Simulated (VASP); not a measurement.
# Ca3Si4 (Ca3Si4 (P6_3/m)) (P6_3/m) in VASP: single point with r2SCAN

Aim: the single point of Ca3Si4 (Ca3Si4 (P6_3/m)) with r2SCAN.

Everything below comes from runs of VASP 6.6.1. Logs are shortened: lines on timing, memory, paths and dates and some standing lists are left out, and cuts for length are marked.

## (1) The cell of the first run

Symmetry: P6_3/m, No. 176, hexagonal system. Conventional cell: a = 8.529 Å, b = 8.529 Å, c = 14.891 Å, α = 90.00°, β = 90.00°, γ = 120.00°. Ca (site symmetry -3) has 6 Si at 3.18 Å and 8 Ca at 3.58 to 3.72 Å within 4.2 Å. Within 3.8 Å of Ca (site symmetry -6) lie 11 Si at 2.86 to 3.19 Å. Ca (site symmetry 1) has 9 Si at 2.95 to 3.38 Å and 4 Ca at 3.58 to 3.86 Å within 3.9 Å. Within 4.0 Å of Ca (site symmetry -6) lie 9 Si at 3.05 to 3.42 Å and 8 Ca at 3.72 to 3.98 Å. Within 3.1 Å of Si (site symmetry m) lie 3 Si at 2.38 to 2.39 Å and 1 Ca at 3.05 Å. Within 3.2 Å of Si (site symmetry -6) lie 3 Si at 2.39 Å and 6 Ca at 3.07 Å. Si (site symmetry 3) has 3 Si at 2.54 Å and 7 Ca at 2.86 to 3.38 Å within 3.4 Å. Within 3.1 Å of Si (site symmetry 1) lie 2 Si at 2.38 to 2.54 Å and 2 Ca at 2.95 to 3.03 Å.

## (2) Single point, r2SCAN

File POSCAR:

```
Ca3Si4
1.0
    8.5294545048      0.0000000000      0.0000000000
   -4.2647272524      7.3867242816      0.0000000000
    0.0000000000      0.0000000000     14.8905635973
Ca Si
18 24
Direct
    0.0000000000      0.0000000000      0.5000000000
    0.0000000000      0.0000000000      0.0000000000
    0.3333333333      0.6666666667      0.2500000000
    0.6666666667      0.3333333333      0.7500000000
    0.9061821943      0.3276579412      0.4028008301
    0.0938178057      0.6723420588      0.5971991699
    0.4214757469      0.0938178057      0.4028008301
    0.0938178057      0.6723420588      0.9028008301
    0.5785242531      0.9061821943      0.5971991699
    0.9061821943      0.3276579412      0.0971991699
    0.6723420588      0.5785242531      0.4028008301
    0.5785242531      0.9061821943      0.9028008301
    0.3276579412      0.4214757469      0.5971991699
    0.4214757469      0.0938178057      0.0971991699
    0.3276579412      0.4214757469      0.9028008301
    0.6723420588      0.5785242531      0.0971991699
    0.0000000000      0.0000000000      0.2500000000
    0.0000000000      0.0000000000      0.7500000000
    0.6737574502      0.0561647918      0.2500000000
    0.3262425498      0.9438352082      0.7500000000
    0.3824073416      0.3262425498      0.2500000000
    0.6175926584      0.6737574502      0.7500000000
    0.9438352082      0.6175926584      0.2500000000
    0.0561647918      0.3824073416      0.7500000000
    0.6666666667      0.3333333333      0.2500000000
    0.3333333333      0.6666666667      0.7500000000
    0.3333333333      0.6666666667      0.4421112586
    0.6666666667      0.3333333333      0.5578887414
    0.6666666667      0.3333333333      0.9421112586
    0.3333333333      0.6666666667      0.0578887414
    0.2637135188      0.3548065671      0.3894729599
    0.7362864812      0.6451934329      0.6105270401
    0.0910930482      0.7362864812      0.3894729599
    0.7362864812      0.6451934329      0.8894729599
    0.9089069518      0.2637135188      0.6105270401
    0.2637135188      0.3548065671      0.1105270401
    0.6451934329      0.9089069518      0.3894729599
    0.9089069518      0.2637135188      0.8894729599
    0.3548065671      0.0910930482      0.6105270401
    0.0910930482      0.7362864812      0.1105270401
    0.3548065671      0.0910930482      0.8894729599
    0.6451934329      0.9089069518      0.1105270401
```

File INCAR.step1:

```
SYSTEM = Ca3Si4
ALGO     = Normal         ! electronic algorithm
EDIFF    = 1E-4           ! SCF threshold, eV
ENCUT    = 520            ! plane-wave cutoff, eV
GGA      = PE             ! functional
ISMEAR   = -1             ! smearing method
KPAR     = 4            
LASPH    = .TRUE.         ! aspherical terms in the spheres
LCHARG   = .FALSE.        ! write CHGCAR
LREAL    = Auto         
LWAVE    = .TRUE.         ! write WAVECAR
NBANDS   = 165            ! bands
NELM     = 80             ! most SCF steps
PREC     = Accurate       ! precision mode
SIGMA    = 0.01           ! smearing width, eV
```

File INCAR.step2:

```
SYSTEM = Ca3Si4
ALGO     = Normal         ! electronic algorithm
EDIFF    = 1E-6           ! SCF threshold, eV
ENCUT    = 520            ! plane-wave cutoff, eV
ISIF     = 2              ! what is computed and relaxed
ISMEAR   = -1             ! smearing method
ISTART   = 1            
KPAR     = 4            
LASPH    = .TRUE.         ! aspherical terms in the spheres
LCHARG   = .FALSE.        ! write CHGCAR
LMIXTAU  = .TRUE.       
LREAL    = Auto         
LWAVE    = .FALSE.        ! write WAVECAR
METAGGA  = R2SCAN         ! meta-GGA
NBANDS   = 165            ! bands
NELM     = 80             ! most SCF steps
PREC     = Accurate       ! precision mode
SIGMA    = 0.01           ! smearing width, eV
```

File KPOINTS:

```
k-points
0
G
  4 4 2
  0 0 0
```

Potentials or basis: VASP PAW PBE potentials, release 64 (Ca_sv, Si).

The run is started by

```
$ cat potpaw_PBE.64/Ca_sv/POTCAR potpaw_PBE.64/Si/POTCAR > POTCAR
$ cp INCAR.step1 INCAR
$ mpirun -np 4 vasp_std > vasp.out
$ cp INCAR.step2 INCAR
$ mpirun -np 4 vasp_std > vasp.out
```

OUTCAR:

```text
SYSTEM = Ca3Si4
   EDIFF = 1E-6
   ENCUT = 520
   ISIF = 2
   ISMEAR = -1
   ISTART = 1
   LASPH = .TRUE.
   LREAL = Auto
   METAGGA = R2SCAN
   NELM = 80
   PREC = Accurate

 ion  position               nearest neighbor table
   1  0.000  0.000  0.500-
   2  0.000  0.000  0.000-
   3  0.333  0.667  0.250-  27 2.86  30 2.86  23 3.13  19 3.13  21 3.13
   4  0.667  0.333  0.750-  28 2.86  29 2.86  24 3.13  20 3.13  22 3.13
   5  0.906  0.328  0.403-  31 2.95  33 3.03  25 3.07  28 3.10  37 3.13  35 3.14  19 3.14
   6  0.094  0.672  0.597-  32 2.95  35 3.03  26 3.07  27 3.10  39 3.13  33 3.14  20 3.14
   7  0.421  0.094  0.403-  33 2.95  37 3.03  25 3.07  28 3.10  31 3.13  39 3.14  21 3.14
   8  0.094  0.672  0.903-  34 2.95  38 3.03  26 3.07  30 3.10  41 3.13  40 3.14  20 3.14
   9  0.579  0.906  0.597-  35 2.95  39 3.03  26 3.07  27 3.10  32 3.13  37 3.14  22 3.14
  10  0.906  0.328  0.097-  36 2.95  40 3.03  25 3.07  29 3.10  42 3.13  38 3.14  19 3.14
  11  0.672  0.579  0.403-  37 2.95  31 3.03  25 3.07  28 3.10  33 3.13  32 3.14  23 3.14
  12  0.579  0.906  0.903-  38 2.95  41 3.03  26 3.07  30 3.10  34 3.13  42 3.14  22 3.14
  13  0.328  0.421  0.597-  39 2.95  32 3.03  26 3.07  27 3.10  35 3.13  31 3.14  24 3.14
  14  0.421  0.094  0.097-  40 2.95  42 3.03  25 3.07  29 3.10  36 3.13  41 3.14  21 3.14
  15  0.328  0.421  0.903-  41 2.95  34 3.03  26 3.07  30 3.10  38 3.13  36 3.14  24 3.14
  16  0.672  0.579  0.097-  42 2.95  36 3.03  25 3.07  29 3.10  40 3.13  34 3.14  23 3.14
  17  0.000  0.000  0.250-  19 3.05  21 3.05  23 3.05
  18  0.000  0.000  0.750-  20 3.05  22 3.05  24 3.05
  19  0.674  0.056  0.250-  37 2.38  42 2.38  25 2.39  17 3.05   3 3.13   5 3.14  10 3.14
  20  0.326  0.944  0.750-  39 2.38  41 2.38  26 2.39  18 3.05   4 3.13   6 3.14   8 3.14
  21  0.382  0.326  0.250-  31 2.38  36 2.38  25 2.39  17 3.05   3 3.13   7 3.14  14 3.14
  22  0.618  0.674  0.750-  32 2.38  34 2.38  26 2.39  18 3.05   4 3.13   9 3.14  12 3.14
  23  0.944  0.618  0.250-  33 2.38  40 2.38  25 2.39  17 3.05   3 3.13  11 3.14  16 3.14
  24  0.056  0.382  0.750-  35 2.38  38 2.38  26 2.39  18 3.05   4 3.13  13 3.14  15 3.14
  25  0.667  0.333  0.250-  19 2.39  23 2.39  21 2.39  10 3.07   5 3.07  14 3.07   7 3.07  16 3.07
                            11 3.07
  26  0.333  0.667  0.750-  20 2.39  24 2.39  22 2.39   8 3.07   6 3.07  12 3.07   9 3.07  15 3.07
                            13 3.07
  27  0.333  0.667  0.442-  33 2.54  37 2.54  31 2.54   3 2.86   6 3.10   9 3.10  13 3.10
  28  0.667  0.333  0.558-  35 2.54  39 2.54  32 2.54   4 2.86   5 3.10   7 3.10  11 3.10
  29  0.667  0.333  0.942-  38 2.54  41 2.54  34 2.54   4 2.86  10 3.10  14 3.10  16 3.10
  30  0.333  0.667  0.058-  40 2.54  42 2.54  36 2.54   3 2.86   8 3.10  12 3.10  15 3.10
  31  0.264  0.355  0.389-  21 2.38  27 2.54   5 2.95  11 3.03   7 3.13  13 3.14
  32  0.736  0.645  0.611-  22 2.38  28 2.54   6 2.95  13 3.03   9 3.13  11 3.14
  33  0.091  0.736  0.389-  23 2.38  27 2.54   7 2.95   5 3.03  11 3.13   6 3.14
  34  0.736  0.645  0.889-  22 2.38  29 2.54   8 2.95  15 3.03  12 3.13  16 3.14
  35  0.909  0.264  0.611-  24 2.38  28 2.54   9 2.95   6 3.03  13 3.13   5 3.14
  36  0.264  0.355  0.111-  21 2.38  30 2.54  10 2.95  16 3.03  14 3.13  15 3.14
  37  0.645  0.909  0.389-  19 2.38  27 2.54  11 2.95   7 3.03   5 3.13   9 3.14
  38  0.909  0.264  0.889-  24 2.38  29 2.54  12 2.95   8 3.03  15 3.13  10 3.14
  39  0.355  0.091  0.611-  20 2.38  28 2.54  13 2.95   9 3.03   6 3.13   7 3.14
  40  0.091  0.736  0.111-  23 2.38  30 2.54  14 2.95  10 3.03  16 3.13   8 3.14
  41  0.355  0.091  0.889-  20 2.38  29 2.54  15 2.95  12 3.03   8 3.13  14 3.14
[... 228 lines left out ...]
   METAGGA = R2SCAN    functional components
   LHFCALC =     F    Hartree Fock is set to
   AEXX    =    0.0000 exact exchange contribution
   IVDW    =     0    specifies the selected vdW correction
   LEPSILON=     F    determine dielectric tensor
   LRPA    =     F    only Hartree local field effects (RPA)
 non-spin polarized calculation
  energy-cutoff  :      520.00
  volume of cell :      938.18
 maximum number of plane-waves:     25288
 NGX is ok and might be reduce to    64
   NGX = 31   NGY = 31   NGZ = 55

 number of electron     276.0000026 magnetization

 Free energy of the ion-electron system (eV)
  ---------------------------------------------------
  ext. energy  EPLUGINS =         0.00000000
  ---------------------------------------------------
  free energy    TOTEN  =      -359.26807093 eV

  energy without entropy =     -359.26807093  energy(sigma->0) =     -359.26807093

 E-fermi :   5.0975     XC(G=0):  -9.9657

 val. band max:        4.8157831108   @ k =   0.2500   0.0000   0.0000
 cond. band min:       5.3232348763   @ k =   0.2500   0.2500   0.0000
 fundamental gap:      0.5074517655
 Fermi energy:         5.0975430112

 k-point     1 :       0.0000    0.0000    0.0000
  band No.  band energies     occupation
      1     -37.9448      2.00000
      2     -37.9446      2.00000
      3     -37.8479      2.00000
      4     -37.8477      2.00000
      5     -37.4139      2.00000
      6     -37.4135      2.00000
[... 1213 lines left out ...]
    149       6.6608      0.00000
    150       6.6608      0.00000
 [bands above 150 left out]

------------------------ aborting loop because EDIFF is reached ----------------------------------------

  FORCE on cell =-STRESS in cart. coord.  units (eV):
  Direction    XX          YY          ZZ          XY          YZ          ZX
  --------------------------------------------------------------------------------------
  -------------------------------------------------------------------------------------
  Total        0.8053431      0.8053431      0.6965582      0.0000068     -0.0000000      0.0000000
  in kB        1.3753310      1.3753310      1.1895527      0.0000115     -0.0000000      0.0000000
  external PRESSURE =       1.3134049 kB  Pullay stress =       0.0000000 kB

 VOLUME and BASIS-vectors are now :
 -----------------------------------------------------------------------------
  energy-cutoff  :      520.00
  volume of cell :      938.18
      direct lattice vectors                 reciprocal lattice vectors
     8.529454505  0.000000000  0.000000000     0.117240792  0.067689003  0.000000000
    -4.264727252  7.386724282  0.000000000     0.000000000  0.135378005  0.000000000
     0.000000000  0.000000000 14.890563597     0.000000000  0.000000000  0.067156625

 POSITION                                       TOTAL-FORCE (eV/Angst)
 -----------------------------------------------------------------------------------
      0.00000      0.00000      7.44528         0.000000      0.000000     -0.000000
      0.00000      0.00000      0.00000         0.000000      0.000000     -0.000000
     -0.00000      4.92448      3.72264         0.000000      0.000000     -0.000000
      4.26473      2.46224     11.16792         0.000000      0.000000     -0.000000
      6.33187      2.42032      5.99793         0.000529     -0.002565      0.001778
     -2.06714      4.96641      8.89263        -0.000529      0.002565     -0.001778
[... 34 lines left out ...]
      2.63782      0.67288     13.24475         0.007399     -0.003779     -0.015187
      1.62691      6.71385      1.64581        -0.007399      0.003779      0.015187
 -----------------------------------------------------------------------------------
    total drift:                                0.000000     -0.000000      0.000000

  FREE ENERGIE OF THE ION-ELECTRON SYSTEM (eV)
  ---------------------------------------------------
  free  energy   TOTEN  =      -359.2680709256 eV

  energy  without entropy=     -359.2680709256  energy(sigma->0) =     -359.26807093
```

It took 22 min on 4 MPI ranks of AMD EPYC 9R45 (Zen 5), shared host; peak memory 1.5 GiB.

What came out:

- Free energy: -359.2681 eV
- Pressure: 0.1 GPa
- Largest force: 0.017 eV/Å
- Band gap on the k mesh: 0.51 eV, indirect (least direct gap 0.61 eV)

Forces on the atoms (eV/Å):
```
Ca   0.000  0.000  0.000
Ca   0.000  0.000  0.000
Ca   0.000  0.000  0.000
Ca   0.000  0.000  0.000
Ca   0.001 -0.003  0.002
Ca  -0.001  0.003 -0.002
Ca  -0.002  0.001  0.002
Ca  -0.001  0.003  0.002
Ca   0.002 -0.001 -0.002
Ca   0.001 -0.003 -0.002
Ca   0.002  0.002  0.002
Ca   0.002 -0.001  0.002
Ca  -0.002 -0.002 -0.002
Ca  -0.002  0.001 -0.002
Ca  -0.002 -0.002  0.002
Ca   0.002  0.002 -0.002
Ca   0.000  0.000  0.000
Ca   0.000  0.000  0.000
Si  -0.005  0.001  0.000
Si   0.005 -0.001  0.000
Si   0.004  0.004  0.000
Si  -0.004 -0.004  0.000
Si   0.002 -0.005  0.000
Si  -0.002  0.005  0.000
Si   0.000  0.000  0.000
Si   0.000  0.000  0.000
Si   0.000  0.000 -0.010
Si   0.000  0.000  0.010
Si   0.000  0.000 -0.010
Si   0.000  0.000  0.010
Si   0.007  0.005 -0.015
Si  -0.007 -0.005  0.015
Si   0.000 -0.008 -0.015
Si  -0.007 -0.005 -0.015
Si   0.000  0.008  0.015
Si   0.007  0.005  0.015
Si  -0.007  0.004 -0.015
Si   0.000  0.008 -0.015
Si   0.007 -0.004  0.015
Si   0.000 -0.008  0.015
Si   0.007 -0.004 -0.015
Si  -0.007  0.004  0.015
```

Caveat: the PAW data sets were made with another functional, which shifts forces and pressure a little.
